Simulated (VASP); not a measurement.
# CdS (Hawleyite) (F-43m) in VASP: notebook

One crystal, CdS (Hawleyite), is run at these levels: PBE; tasks: single point, relaxation of the atoms.

Everything below comes from runs of VASP 6.6.1. Logs are shortened: lines on timing, memory, paths and dates and some standing lists are left out, and cuts for length are marked.

### 1 Starting point

It takes space group F-43m (No. 216, cubic). The conventional cell has a = 5.833 Å, b = 5.833 Å, c = 5.833 Å, α = 90.00°, β = 90.00°, γ = 90.00°. Cd (site symmetry -43m) has 4 S at 2.53 Å as nearest neighbours. S (site symmetry -43m) is surrounded by 4 Cd at 2.53 Å.

### 2 Single point, PBE

The input, INCAR:

```
SYSTEM = CdS
PREC = Accurate ; ENCUT = 520
EDIFF = 1E-6 ; ISMEAR = 0
SIGMA = 0.01 ; LREAL = .False.
LASPH = .True. ; NELM = 60
ALGO = Normal ; ISIF = 2
LWAVE = .False. ; LCHARG = .False.
GGA = PE ; NBANDS = 16
```

The input, KPOINTS:

```
regular mesh
0
Gamma
  6 6 6
  0 0 0
```

The input, POSCAR:

```
CdS
1.0
    0.0000000000      2.9165000000      2.9165000000
    2.9165000000      0.0000000000      2.9165000000
    2.9165000000      2.9165000000      0.0000000000
Cd S
1 1
Direct
    0.0000000000      0.0000000000      0.0000000000
    0.7500000000      0.7500000000      0.7500000000
```

Potentials or basis: VASP PAW PBE potentials, release 64 (Cd, S).

Started as:

```
$ cat potpaw_PBE.64/Cd/POTCAR potpaw_PBE.64/S/POTCAR > POTCAR
$ mpirun -np 1 vasp_std > vasp.out
```

OUTCAR:

```text
SYSTEM = CdS
   PREC = Accurate
   ENCUT = 520
   EDIFF = 1E-6
   ISMEAR = 0
   LREAL = .False.
   LASPH = .True.
   NELM = 60
   ISIF = 2
   GGA = PE

 ion  position               nearest neighbor table
   1  0.000  0.000  0.000-   2 2.53   2 2.53   2 2.53   2 2.53
   2  0.750  0.750  0.750-   1 2.53   1 2.53   1 2.53   1 2.53

  LATTYP: Found a face centered cubic cell.
 ALAT       =     5.8330000000

  Lattice vectors:

 A1 = (   0.0000000000,   2.9165000000,   2.9165000000)
 A2 = (   2.9165000000,   0.0000000000,   2.9165000000)
 A3 = (   2.9165000000,   2.9165000000,   0.0000000000)

Analysis of symmetry for initial positions (statically):
=====================================================================
 Subroutine PRICEL returns:
 Original cell was already a primitive cell.

 Routine SETGRP: Setting up the symmetry group for a
 face centered cubic supercell.

 Subroutine GETGRP returns: Found 24 space group operations
 (whereof 24 operations were pure point group operations)
 out of a pool of 48 trial point group operations.

The static configuration has the point symmetry T_d .

Analysis of symmetry for dynamics (positions and initial velocities):
=====================================================================
 Subroutine PRICEL returns:
 Original cell was already a primitive cell.

 Routine SETGRP: Setting up the symmetry group for a
 face centered cubic supercell.

 Subroutine GETGRP returns: Found 24 space group operations
 (whereof 24 operations were pure point group operations)
 out of a pool of 48 trial point group operations.

The dynamic configuration has the point symmetry T_d .

 Subroutine INISYM returns: Found 24 space group operations
 (whereof 24 operations are pure point group operations),
 and found     1 'primitive' translations

----------------------------------------------------------------------------------------

                                     Primitive cell

  volume of cell :      49.6153

  direct lattice vectors                    reciprocal lattice vectors
     0.000000000  2.916500000  2.916500000    -0.171438368  0.171438368  0.171438368
     2.916500000  0.000000000  2.916500000     0.171438368 -0.171438368  0.171438368
     2.916500000  2.916500000  0.000000000     0.171438368  0.171438368 -0.171438368

  length of vectors
     4.124553855  4.124553855  4.124553855     0.296939964  0.296939964  0.296939964

  position of ions in fractional coordinates (direct lattice)
     0.000000000  0.000000000  0.000000000
     0.750000000  0.750000000  0.750000000

  ion indices of the primitive-cell ions
   primitive index   ion index
                 1           1
                 2           2

----------------------------------------------------------------------------------------

 KPOINTS: regular mesh

Automatic generation of k-mesh.
 Grid dimensions read from file:
 generate k-points for:    6    6    6

 Generating k-lattice:

  Cartesian coordinates                     Fractional coordinates (reciprocal lattice)
    -0.028573061  0.028573061  0.028573061     0.166666667  0.000000000  0.000000000
     0.028573061 -0.028573061  0.028573061     0.000000000  0.166666667  0.000000000
     0.028573061  0.028573061 -0.028573061     0.000000000  0.000000000  0.166666667

  Length of vectors
     0.049489994  0.049489994  0.049489994

  Shift w.r.t. Gamma in fractional coordinates (k-lattice)
     0.000000000  0.000000000  0.000000000

 Subroutine IBZKPT returns following result:
 ===========================================

 Found     16 irreducible k-points:

 Following reciprocal coordinates:
            Coordinates               Weight
  0.000000  0.000000  0.000000      1.000000
  0.166667  0.000000  0.000000      8.000000
  0.333333  0.000000  0.000000      8.000000
  0.500000  0.000000  0.000000      4.000000
  0.166667  0.166667  0.000000      6.000000
  0.333333  0.166667  0.000000     24.000000
[... 8 lines left out ...]
 -0.333333  0.333333  0.166667     24.000000
 -0.333333  0.500000  0.166667     12.000000
   k-points           NKPTS =     16   k-points in BZ     NKDIM =     16   number of bands    NBANDS=     16
   number of dos      NEDOS =    301   number of ions     NIONS =      2
   total plane-waves  NPLWV =  32768
   dimension x,y,z NGX =    32 NGY =   32 NGZ =   32
   dimension x,y,z NGXF=    64 NGYF=   64 NGZF=   64
   ions per type =               1   1
   NGX,Y,Z   is equivalent  to a cutoff of  12.90, 12.90, 12.90 a.u.
   NGXF,Y,Z  is equivalent  to a cutoff of  25.80, 25.80, 25.80 a.u.
 SYSTEM =  CdS
   PREC   = accura    normal or accurate (medium, high low for compatibility)
   ISTART =      0    job   : 0-new  1-cont  2-samecut
   ICHARG =      2    charge: 1-file 2-atom 10-const
   ISPIN  =      1    spin polarized calculation?
   LNONCOLLINEAR =      F non collinear calculations
   LSORBIT =      F    spin-orbit coupling
   LASPH  =      T    aspherical Exc in radial PAW
   ENCUT  =  520.0 eV  38.22 Ry    6.18 a.u.   7.67  7.67  7.67*2*pi/ulx,y,z
   NELM   =     60;   NELMIN=  2; NELMDL= -5     # of ELM steps
   EDIFF  = 0.1E-05   stopping-criterion for ELM
   LREAL  =      F    real-space projection
   EDIFFG = 0.1E-04   stopping-criterion for IOM
   NSW    =      0    number of steps for IOM
   IBRION =     -1    ionic relax: 0-MD 1-quasi-New 2-CG
   NFREE  =      0    steps in history (QN), initial steepest desc. (CG)
   ISIF   =      2    stress and relaxation
   ISYM   =      2    0-nonsym 1-usesym 2-fastsym
   POTIM  = 0.5000    time-step for ionic-motion
   TEBEG  =    0.0;   TEEND  =   0.0 temperature during run
   PSTRESS=    0.0 pullay stress
   NELECT =      18.0000    total number of electrons
   NUPDOWN=      -1.0000    fix difference up-down
   EMIN   =  10.00;   EMAX   =-10.00  energy-range for DOS
   EFERMI =   0.00;   METHOD = LEGACY
   ISMEAR =     0;   SIGMA  =   0.01  broadening in eV -4-tet -1-fermi 0-gaus
   EFERMI_NEDOS =   21; number of points for ismear=-14 and -15
   IALGO  =     38    algorithm
   IMIX   =      4    mixing-type and parameters
     AMIX     =   0.40;   BMIX     =  1.00
     AMIX_MAG =   1.60;   BMIX_MAG =  1.00
  volume/ion in A,a.u.               =      24.81       167.41
  Fermi-wavevector in a.u.,A,eV,Ry     =   1.167599  2.206442 18.548649  1.363287
  Thomas-Fermi vector in A             =   2.304097
   LORBIT       =      0    0 simple, 1 ext, 2 COOP (PROOUT), +10 PAW based schemes
   GGA     = PE    functional components
   LHFCALC =     F    Hartree Fock is set to
   AEXX    =    0.0000 exact exchange contribution
   IVDW    =     0    specifies the selected vdW correction
   LEPSILON=     F    determine dielectric tensor
   LRPA    =     F    only Hartree local field effects (RPA)
 non-spin polarized calculation
 Gauss-broadening in eV      SIGMA  =   0.01
  energy-cutoff  :      520.00
  volume of cell :       49.62
 maximum number of plane-waves:      1363
 NGX is ok and might be reduce to    32
   NGX = 15   NGY = 15   NGZ = 15

 number of electron      18.0000004 magnetization

 Free energy of the ion-electron system (eV)
  ---------------------------------------------------
  ext. energy  EPLUGINS =         0.00000000
  ---------------------------------------------------
  free energy    TOTEN  =        -6.11905972 eV

  energy without entropy =       -6.11905972  energy(sigma->0) =       -6.11905972

 E-fermi :   1.3595     XC(G=0):  -9.1488

 val. band max:        1.3165784562   @ k =   0.0000   0.0000   0.0000
 cond. band min:       2.4652481775   @ k =   0.0000   0.0000   0.0000
 fundamental gap:      1.1486697214
 Fermi energy:         1.3594950207

 k-point     1 :       0.0000    0.0000    0.0000
  band No.  band energies     occupation
      1     -11.0530      2.00000
      2      -6.4136      2.00000
      3      -6.4136      2.00000
      4      -6.4136      2.00000
      5      -5.9339      2.00000
      6      -5.9339      2.00000
[... 8 lines left out ...]
     15      12.7961      0.00000
     16      12.7961      0.00000

 k-point     2 :       0.1667    0.0000    0.0000
  band No.  band energies     occupation
      1     -10.9468      2.00000
      2      -6.3759      2.00000
      3      -6.3759      2.00000
      4      -6.3139      2.00000
      5      -5.9346      2.00000
      6      -5.9346      2.00000
[... 8 lines left out ...]
     15      12.0107      0.00000
     16      13.1638      0.00000

 k-point     3 :       0.3333    0.0000    0.0000
  band No.  band energies     occupation
      1     -10.7334      2.00000
      2      -6.3143      2.00000
      3      -6.3143      2.00000
      4      -5.9428      2.00000
      5      -5.9172      2.00000
      6      -5.9172      2.00000
[... 8 lines left out ...]
     15      12.4301      0.00000
     16      12.4301      0.00000

 k-point     4 :       0.5000    0.0000    0.0000
  band No.  band energies     occupation
      1     -10.6275      2.00000
      2      -6.2932      2.00000
      3      -6.2932      2.00000
      4      -5.8960      2.00000
      5      -5.8960      2.00000
      6      -5.5537      2.00000
[... 8 lines left out ...]
     15      13.8663      0.00000
     16      13.8663      0.00000
[... 172 lines left out ...]
 k-point    14 :       0.5000    0.3333    0.1667
  band No.  band energies     occupation
      1     -10.5975      2.00000
      2      -6.2245      2.00000
      3      -6.2165      2.00000
      4      -6.0306      2.00000
      5      -5.8942      2.00000
      6      -5.6429      2.00000
[... 8 lines left out ...]
     15      14.3324      0.00000
     16      14.5524      0.00000

 k-point    15 :      -0.3333    0.3333    0.1667
  band No.  band energies     occupation
      1     -10.5303      2.00000
      2      -6.2206      2.00000
      3      -6.1776      2.00000
      4      -5.9747      2.00000
      5      -5.9155      2.00000
      6      -5.3773      2.00000
[... 8 lines left out ...]
     15      13.8051      0.00000
     16      14.6421      0.00000

 k-point    16 :      -0.3333    0.5000    0.1667
  band No.  band energies     occupation
      1     -10.4975      2.00000
      2      -6.1852      2.00000
      3      -6.1407      2.00000
      4      -6.0117      2.00000
      5      -5.8918      2.00000
      6      -5.3468      2.00000
[... 8 lines left out ...]
     15      14.5185      0.00000
     16      14.6367      0.00000

------------------------ aborting loop because EDIFF is reached ----------------------------------------

  FORCE on cell =-STRESS in cart. coord.  units (eV):
  Direction    XX          YY          ZZ          XY          YZ          ZX
  --------------------------------------------------------------------------------------
  -------------------------------------------------------------------------------------
  Total        0.9959890      0.9959890      0.9959890      0.0000000     -0.0000000     -0.0000000
  in kB       32.1624531     32.1624531     32.1624531      0.0000000     -0.0000000     -0.0000000
  external PRESSURE =      32.1624531 kB  Pullay stress =       0.0000000 kB

 VOLUME and BASIS-vectors are now :
 -----------------------------------------------------------------------------
  energy-cutoff  :      520.00
  volume of cell :       49.62
      direct lattice vectors                 reciprocal lattice vectors
     0.000000000  2.916500000  2.916500000    -0.171438368  0.171438368  0.171438368
     2.916500000  0.000000000  2.916500000     0.171438368 -0.171438368  0.171438368
     2.916500000  2.916500000  0.000000000     0.171438368  0.171438368 -0.171438368

 POSITION                                       TOTAL-FORCE (eV/Angst)
 -----------------------------------------------------------------------------------
      0.00000      0.00000      0.00000        -0.000000     -0.000000     -0.000000
      4.37475      4.37475      4.37475         0.000000      0.000000      0.000000
 -----------------------------------------------------------------------------------
    total drift:                                0.000000      0.000000      0.000000

  FREE ENERGIE OF THE ION-ELECTRON SYSTEM (eV)
  ---------------------------------------------------
  free  energy   TOTEN  =        -6.1190597227 eV

  energy  without entropy=       -6.1190597227  energy(sigma->0) =       -6.11905972
```

Wall time 10 s (1 thread of AMD EPYC 7R13 (Zen 3), shared host); peak memory 0.15 GiB.

What came out:

| Item | Value |
| --- | --- |
| Free energy | -6.1191 eV |
| Pressure | 3.2 GPa |
| Band gap on the k mesh | 1.15 eV, direct |

### 3 Relaxation of the atoms, PBE

The input, INCAR:

```
SYSTEM = CdS
PREC = Accurate
ENCUT = 520
EDIFF = 1E-6
ISMEAR = 0
SIGMA = 0.01
LREAL = .False.
LASPH = .True.
NELM = 100
ALGO = Normal
ISIF = 2
LWAVE = .False.
LCHARG = .False.
GGA = PE
IBRION = 2
NSW = 100
EDIFFG = -0.015
```

KPOINTS is that of step 2.

POSCAR is that of step 2.

Potentials or basis: VASP PAW PBE potentials, release 64 (Cd, S).

Started as:

```
$ cat potpaw_PBE.64/Cd/POTCAR potpaw_PBE.64/S/POTCAR > POTCAR
$ mpirun -np 1 vasp_std > vasp.out
```

Run time: 8.2 s. Hardware: 1 thread of AMD EPYC 7R13 (Zen 3), shared host; peak memory 0.14 GiB.

The run converged. Its results:

```yaml
Free_energy: -6.1191 eV
Pressure_after_relaxing: 3.2 GPa
Band_gap_on_the_k_mesh: 1.15 eV, direct
```

Final structure:
```
Cd S
1.0
     0.00000    2.91650    2.91650
     2.91650    0.00000    2.91650
     2.91650    2.91650    0.00000
Cd S
1 1
Cartesian
  0.0000 0.0000 0.0000
  4.3748 4.3748 4.3748
```

Levels at points of the mesh, in eV from the valence-band top:
```csv
k point,band 5,band 6,band 7,band 8,band 9,band 10,band 11,band 12,band 13
"(0.00, 0.00, 0.00)",-7.25,-7.25,0.00,0.00,0.00,1.15,6.55,6.55,6.55
"(0.50, 0.00, 0.00)",-7.21,-6.87,-4.40,-0.75,-0.75,3.01,7.01,7.01,7.48
"(0.50, 0.50, 0.00)",-7.16,-6.81,-3.95,-1.88,-1.88,3.55,4.35,9.23,10.78
```

Caveat: the relaxation stopped at its first step, so nothing moved.
